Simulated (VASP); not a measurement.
# KNaCl2 (R-3m) in VASP: a series of runs

Runs on KNaCl2. Level: PBEsol. Tasks: single point.

All numbers are computed with VASP 6.6.1; they aren't measurements. Logs are shortened: lines on timing, memory, paths and dates and some standing lists are left out, and cuts for length are marked.

### 1 The cell of the first run

It takes space group R-3m (No. 166, trigonal). Conventional cell: a = 4.235 Å, b = 4.235 Å, c = 20.848 Å, α = 90.00°, β = 90.00°, γ = 120.00°. Within 4.1 Å of K (site symmetry -3m) lie 6 Cl at 3.12 Å. Within 3.8 Å of Na (site symmetry -3m) lie 6 Cl at 2.89 Å. Cl (site symmetry 3m) has 3 Na at 2.89 Å and 3 K at 3.12 Å within 3.8 Å.

### 2 Single point, PBEsol (strain +0.015 along x and y, +0.000 along z)

INCAR reads:

```
SYSTEM = KNaCl2
ALGO = Normal
EDIFF = 1E-6
ENCUT = 520
GGA = PS
ISIF = 2
ISMEAR = 0
LASPH = .True.
LCHARG = .True.
LELF = .True.
LREAL = .False.
LVHAR = .True.
LWAVE = .False.
NBANDS = 23
NELM = 100
PREC = Accurate
SIGMA = 0.05
```

KPOINTS reads:

```
k-points
0
Gamma
  6 6 6
  0 0 0
```

POSCAR reads:

```
KNaCl2
1.0
    2.1176152556      1.2226057379      6.9494889109
   -2.1176152556      1.2226057379      6.9494889109
    0.0000000000     -2.4452114758      6.9494889109
K Na Cl
1 1 2
Direct
    0.5000000000      0.5000000000      0.5000000000
    0.0000000000      0.0000000000      0.0000000000
    0.7404658000      0.7404658000      0.7404658000
    0.2595342000      0.2595342000      0.2595342000
```

Potentials or basis: VASP PAW PBE potentials, release 64 (K_sv, Na_pv, Cl).

Run with:

```sh
cat potpaw_PBE.64/K_sv/POTCAR potpaw_PBE.64/Na_pv/POTCAR potpaw_PBE.64/Cl/POTCAR > POTCAR
mpirun -np 1 vasp_std > vasp.out
```

OUTCAR:

```text
SYSTEM = KNaCl2
   EDIFF = 1E-6
   ENCUT = 520
   GGA = PS
   ISIF = 2
   ISMEAR = 0
   LASPH = .True.
   LREAL = .False.
   NELM = 100
   PREC = Accurate

 ion  position               nearest neighbor table
   1  0.500  0.500  0.500-   4 3.12   4 3.12   3 3.12   3 3.12   4 3.12   3 3.12
   2  0.000  0.000  0.000-
   3  0.740  0.740  0.740-   1 3.12   1 3.12   1 3.12
   4  0.260  0.260  0.260-   1 3.12   1 3.12   1 3.12

  LATTYP: Found a trigonal (rhomboedric) cell.
 ALAT       =     7.3671198771
 COS(alpha) =     0.8347548825

  Lattice vectors:

 A1 = (   2.1176152556,   1.2226057379,   6.9494889109)
 A2 = (  -2.1176152556,   1.2226057379,   6.9494889109)
 A3 = (   0.0000000000,  -2.4452114758,   6.9494889109)

Analysis of symmetry for initial positions (statically):
=====================================================================
 Subroutine PRICEL returns:
 Original cell was already a primitive cell.

 Routine SETGRP: Setting up the symmetry group for a
 trigonal (rhombohedral) supercell.

 Subroutine GETGRP returns: Found 12 space group operations
 (whereof 12 operations were pure point group operations)
 out of a pool of 12 trial point group operations.

The static configuration has the point symmetry D_3d.

Analysis of symmetry for dynamics (positions and initial velocities):
=====================================================================
 Subroutine PRICEL returns:
 Original cell was already a primitive cell.

 Routine SETGRP: Setting up the symmetry group for a
 trigonal (rhombohedral) supercell.

 Subroutine GETGRP returns: Found 12 space group operations
 (whereof 12 operations were pure point group operations)
 out of a pool of 12 trial point group operations.

The dynamic configuration has the point symmetry D_3d.

 Subroutine INISYM returns: Found 12 space group operations
 (whereof 12 operations are pure point group operations),
 and found     1 'primitive' translations

----------------------------------------------------------------------------------------

                                     Primitive cell

  volume of cell :     107.9537
[... 79 lines left out ...]
   dimension x,y,z NGXF=   112 NGYF=  112 NGZF=  112
   ions per type =               1   1   2
   NGX,Y,Z   is equivalent  to a cutoff of  12.64, 12.64, 12.64 a.u.
   NGXF,Y,Z  is equivalent  to a cutoff of  25.27, 25.27, 25.27 a.u.
 SYSTEM =  KNaCl2
   PREC   = accura    normal or accurate (medium, high low for compatibility)
   ISTART =      0    job   : 0-new  1-cont  2-samecut
   ICHARG =      2    charge: 1-file 2-atom 10-const
   ISPIN  =      1    spin polarized calculation?
   LNONCOLLINEAR =      F non collinear calculations
   LSORBIT =      F    spin-orbit coupling
   LASPH  =      T    aspherical Exc in radial PAW
   ENCUT  =  520.0 eV  38.22 Ry    6.18 a.u.  13.70 13.70 13.70*2*pi/ulx,y,z
   NELM   =    100;   NELMIN=  2; NELMDL= -5     # of ELM steps
   EDIFF  = 0.1E-05   stopping-criterion for ELM
   LREAL  =      F    real-space projection
[... 7 lines left out ...]
   TEBEG  =    0.0;   TEEND  =   0.0 temperature during run
   PSTRESS=    0.0 pullay stress
   NELECT =      30.0000    total number of electrons
   NUPDOWN=      -1.0000    fix difference up-down
   EMIN   =  10.00;   EMAX   =-10.00  energy-range for DOS
   EFERMI =   0.00;   METHOD = LEGACY
   ISMEAR =     0;   SIGMA  =   0.05  broadening in eV -4-tet -1-fermi 0-gaus
   EFERMI_NEDOS =   21; number of points for ismear=-14 and -15
   IALGO  =     38    algorithm
   IMIX   =      4    mixing-type and parameters
     AMIX     =   0.40;   BMIX     =  1.00
     AMIX_MAG =   1.60;   BMIX_MAG =  1.00
  volume/ion in A,a.u.               =      26.99       182.13
  Fermi-wavevector in a.u.,A,eV,Ry     =   1.068323  2.018838 15.528530  1.141315
  Thomas-Fermi vector in A             =   2.203968
   LORBIT       =      0    0 simple, 1 ext, 2 COOP (PROOUT), +10 PAW based schemes
   GGA     = PS    functional components
   LHFCALC =     F    Hartree Fock is set to
   AEXX    =    0.0000 exact exchange contribution
   IVDW    =     0    specifies the selected vdW correction
   LEPSILON=     F    determine dielectric tensor
   LRPA    =     F    only Hartree local field effects (RPA)
 non-spin polarized calculation
 Gauss-broadening in eV      SIGMA  =   0.05
  energy-cutoff  :      520.00
  volume of cell :      107.95
 maximum number of plane-waves:      2923
   NGX = 27   NGY = 27   NGZ = 27

 number of electron      29.9999996 magnetization

 Free energy of the ion-electron system (eV)
  ---------------------------------------------------
  ext. energy  EPLUGINS =         0.00000000
  ---------------------------------------------------
  free energy    TOTEN  =       -13.94762073 eV

  energy without entropy =      -13.94762073  energy(sigma->0) =      -13.94762073

 E-fermi :  -1.0869     XC(G=0):  -7.9599

 val. band max:       -1.4114088634   @ k =   0.0000   0.0000   0.0000
 cond. band min:       3.4185383931   @ k =   0.0000   0.0000   0.0000
 fundamental gap:      4.8299472565
 Fermi energy:        -1.0869229927

 k-point     1 :       0.0000    0.0000    0.0000
  band No.  band energies     occupation
      1     -28.5895      2.00000
      2     -22.1793      2.00000
      3     -22.1514      2.00000
      4     -22.1514      2.00000
      5     -13.7669      2.00000
      6     -13.7371      2.00000
[... 613 lines left out ...]
     22       9.0835      0.00000
     23       9.4621      0.00000

 [... further k-points ...]

------------------------ aborting loop because EDIFF is reached ----------------------------------------

  FORCE on cell =-STRESS in cart. coord.  units (eV):
  Direction    XX          YY          ZZ          XY          YZ          ZX
  --------------------------------------------------------------------------------------
  -------------------------------------------------------------------------------------
  Total       -0.5238543     -0.5238543     -0.4790140      0.0000000      0.0000000      0.0000000
  in kB       -7.7746976     -7.7746976     -7.1092079      0.0000000      0.0000000      0.0000000
  external PRESSURE =      -7.5528677 kB  Pullay stress =       0.0000000 kB

 VOLUME and BASIS-vectors are now :
 -----------------------------------------------------------------------------
  energy-cutoff  :      520.00
  volume of cell :      107.95
      direct lattice vectors                 reciprocal lattice vectors
     2.117615256  1.222605738  6.949488911     0.236114657  0.136320861  0.047965158
    -2.117615256  1.222605738  6.949488911    -0.236114657  0.136320861  0.047965158
     0.000000000 -2.445211476  6.949488911     0.000000000 -0.272641722  0.047965158

 POSITION                                       TOTAL-FORCE (eV/Angst)
 -----------------------------------------------------------------------------------
      0.00000      0.00000     10.42423         0.000000     -0.000000     -0.000000
      0.00000      0.00000      0.00000         0.000000      0.000000     -0.000000
      0.00000      0.00000     15.43758         0.000000      0.000000      0.057663
      0.00000      0.00000      5.41089         0.000000      0.000000     -0.057663
 -----------------------------------------------------------------------------------
    total drift:                                0.000000      0.000000      0.000000

  FREE ENERGIE OF THE ION-ELECTRON SYSTEM (eV)
  ---------------------------------------------------
  free  energy   TOTEN  =       -13.9476207261 eV

  energy  without entropy=      -13.9476207261  energy(sigma->0) =      -13.94762073
```

OSZICAR:

```text
N       E                     dE             d eps       ncg     rms          rms(c)
DAV:   1     0.253225842792E+03    0.25323E+03   -0.13716E+04  1520   0.121E+03
DAV:   2     0.106330958528E+02   -0.24259E+03   -0.22691E+03  1620   0.327E+02
DAV:   3    -0.134234869669E+02   -0.24057E+02   -0.23868E+02  2217   0.987E+01
DAV:   4    -0.143495215927E+02   -0.92603E+00   -0.92334E+00  2255   0.166E+01
DAV:   5    -0.143709542799E+02   -0.21433E-01   -0.21430E-01  2126   0.209E+00    0.392E+00
DAV:   6    -0.139580457933E+02    0.41291E+00   -0.76860E-01  1879   0.430E+00    0.309E+00
DAV:   7    -0.139328846695E+02    0.25161E-01   -0.19209E-01  2169   0.214E+00    0.187E+00
DAV:   8    -0.139466660777E+02   -0.13781E-01   -0.29795E-02  1895   0.114E+00    0.325E-01
DAV:   9    -0.139466779778E+02   -0.11900E-04   -0.27394E-03  2319   0.290E-01    0.125E-01
DAV:  10    -0.139475219755E+02   -0.84400E-03   -0.86898E-04  1829   0.154E-01    0.517E-02
DAV:  11    -0.139476146307E+02   -0.92655E-04   -0.11345E-04  2135   0.602E-02    0.135E-02
DAV:  12    -0.139476189983E+02   -0.43676E-05   -0.99770E-06  1958   0.158E-02    0.617E-03
DAV:  13    -0.139476203778E+02   -0.13796E-05   -0.12901E-06  1637   0.556E-03    0.149E-03
DAV:  14    -0.139476207261E+02   -0.34826E-06   -0.59597E-07  1545   0.409E-03
   1 F= -.13947621E+02 E0= -.13947621E+02  d E =-.668376E-22
```

Run time: 2.7 min. Hardware: 1 thread of Intel Xeon Platinum 8488C (Sapphire Rapids), shared host; peak memory 0.45 GiB.

Results:

| Property | Result |
| --- | --- |
| Free energy | -13.9476 eV |
| Pressure | -0.8 GPa |
| Largest force | 0.058 eV/Å |
| Band gap on the k mesh | 4.83 eV, direct |

Forces on the atoms (eV/Å):
```
K    0.000  0.000  0.000
Na   0.000  0.000  0.000
Cl   0.000  0.000  0.058
Cl   0.000  0.000 -0.058
```

Caveat: the cell differs from its parent crystal (strain +0.015 along x and y, +0.000 along z); the PAW data sets were made with another functional, which shifts forces and pressure a little. A k mesh can miss the band edges.

### 3 Single point, PBEsol (strain +0.030 along x and y, -0.015 along z)

INCAR reads:

```
SYSTEM = KNaCl2
PREC     = Accurate       ! precision mode
ENCUT    = 520            ! plane-wave cutoff, eV
EDIFF    = 1E-6           ! SCF threshold, eV
ISMEAR   = 0              ! smearing method
SIGMA    = 0.05           ! smearing width, eV
LREAL    = .FALSE.        ! projectors in reciprocal space
LASPH    = .TRUE.         ! aspherical terms in the spheres
NELM     = 100            ! most SCF steps
ALGO     = Normal         ! electronic algorithm
ISIF     = 2              ! what is computed and relaxed
LWAVE    = .FALSE.        ! write WAVECAR
LCHARG   = .FALSE.        ! write CHGCAR
GGA      = PS             ! functional
NBANDS   = 23             ! bands
```

KPOINTS reads:

```
Automatic mesh
0
G
  6 6 6
  0 0 0
```

POSCAR reads:

```
KNaCl2
1.0
    2.1489100624      1.2406738030      6.8452465772
   -2.1489100624      1.2406738030      6.8452465772
    0.0000000000     -2.4813476060      6.8452465772
K Na Cl
1 1 2
Direct
    0.5000000000      0.5000000000      0.5000000000
    0.0000000000      0.0000000000      0.0000000000
    0.7404658000      0.7404658000      0.7404658000
    0.2595342000      0.2595342000      0.2595342000
```

Potentials or basis: VASP PAW PBE potentials, release 64 (K_sv, Na_pv, Cl).

Run with:

```sh
cat potpaw_PBE.64/K_sv/POTCAR potpaw_PBE.64/Na_pv/POTCAR potpaw_PBE.64/Cl/POTCAR > POTCAR
mpirun -np 1 vasp_std > vasp.out
```

Run time: 2.8 min. Hardware: 1 thread of Intel Xeon Platinum 8488C (Sapphire Rapids), shared host; peak memory 0.42 GiB.

The run converged. Its results:

* Free energy: -13.9354 eV
* Pressure: -1.0 GPa
* Largest force: 0.055 eV/Å
* Band gap on the k mesh: 4.74 eV, direct

Forces on the atoms (eV/Å):
```
K    0.000  0.000  0.000
Na   0.000  0.000  0.000
Cl   0.000  0.000  0.055
Cl   0.000  0.000 -0.055
```

Stress tensor (GPa, compression positive):
```
-1.18  0.00  0.00
 0.00 -1.18  0.00
 0.00  0.00 -0.62
```

Levels at points of the mesh, in eV from the valence-band top:
| k point | band 11 | band 12 | band 13 | band 14 | band 15 | band 16 | band 17 | band 18 | band 19 | band 20 |
| --- | --- | --- | --- | --- | --- | --- | --- | --- | --- | --- |
| (0.00, 0.00, 0.00) | -0.43 | -0.43 | -0.11 | -0.11 | 0.00 | 4.74 | 7.04 | 8.04 | 8.76 | 8.76 |
| (0.50, 0.00, 0.00) | -1.23 | -0.68 | -0.62 | -0.37 | -0.28 | 6.97 | 7.66 | 8.09 | 9.14 | 9.41 |
| (0.50, 0.50, 0.00) | -1.18 | -0.55 | -0.38 | -0.36 | -0.32 | 6.65 | 7.16 | 7.66 | 9.26 | 10.21 |
| (0.50, 0.50, 0.50) | -0.63 | -0.29 | -0.29 | -0.25 | -0.25 | 6.09 | 6.12 | 7.51 | 8.96 | 8.96 |

Caveat: the cell differs from its parent crystal (strain +0.030 along x and y, -0.015 along z); the PAW data sets were made with another functional, which shifts forces and pressure a little.

### 4 Single point, PBEsol (strain +0.030 along x and y, +0.000 along z)

Edit INCAR of step 3 so:

```diff
@@ -3,3 +3,3 @@
 ENCUT    = 520            ! plane-wave cutoff, eV
-EDIFF    = 1E-6           ! SCF threshold, eV
+EDIFF    = 1E-7           ! SCF threshold, eV
 ISMEAR   = 0              ! smearing method
@@ -8,3 +8,3 @@
 LASPH    = .TRUE.         ! aspherical terms in the spheres
-NELM     = 100            ! most SCF steps
+NELM     = 60             ! most SCF steps
 ALGO     = Normal         ! electronic algorithm
```

KPOINTS is that of step 3.

POSCAR reads:

```
KNaCl2
1.0
    2.1489100624      1.2406738030      6.9494889109
   -2.1489100624      1.2406738030      6.9494889109
    0.0000000000     -2.4813476060      6.9494889109
K Na Cl
1 1 2
Direct
    0.5000000000      0.5000000000      0.5000000000
    0.0000000000      0.0000000000      0.0000000000
    0.7404658000      0.7404658000      0.7404658000
    0.2595342000      0.2595342000      0.2595342000
```

Run with:

```sh
cat potpaw_PBE.64/K_sv/POTCAR potpaw_PBE.64/Na_pv/POTCAR potpaw_PBE.64/Cl/POTCAR > POTCAR
mpirun -np 1 vasp_std > vasp.out
```

Run time: 2.6 min. Hardware: 1 thread of Intel Xeon Platinum 8488C (Sapphire Rapids), shared host; peak memory 0.42 GiB.

Results (log left out):

```yaml
Free_energy: -13.9271 eV
Pressure: -1.2 GPa
Largest_force: 0.064 eV/Å
Band_gap_on_the_k_mesh: 4.72 eV, direct
```

Forces on the atoms (eV/Å):
```
K    0.000  0.000  0.000
Na   0.000  0.000  0.000
Cl   0.000  0.000  0.064
Cl   0.000  0.000 -0.064
```

Stress tensor (GPa, compression positive):
```
-1.34  0.00  0.00
 0.00 -1.34  0.00
 0.00  0.00 -1.05
```

Levels at points of the mesh, in eV from the valence-band top:
```
           k point  band 13  band 14  band 15  band 16  band 17  band 18
(0.00, 0.00, 0.00)    -0.07    -0.07     0.00     4.72     7.04     7.96
(0.50, 0.00, 0.00)    -0.56    -0.35    -0.25     6.97     7.66     8.03
(0.50, 0.50, 0.00)    -0.37    -0.32    -0.31     6.68     7.14     7.62
(0.50, 0.50, 0.50)    -0.24    -0.21    -0.21     6.05     6.07     7.48
```

Caveat: the cell differs from its parent crystal (strain +0.030 along x and y, +0.000 along z); the PAW data sets were made with another functional, which shifts forces and pressure a little. A k mesh can miss the band edges.

(Part 1 of 2 ends here.)
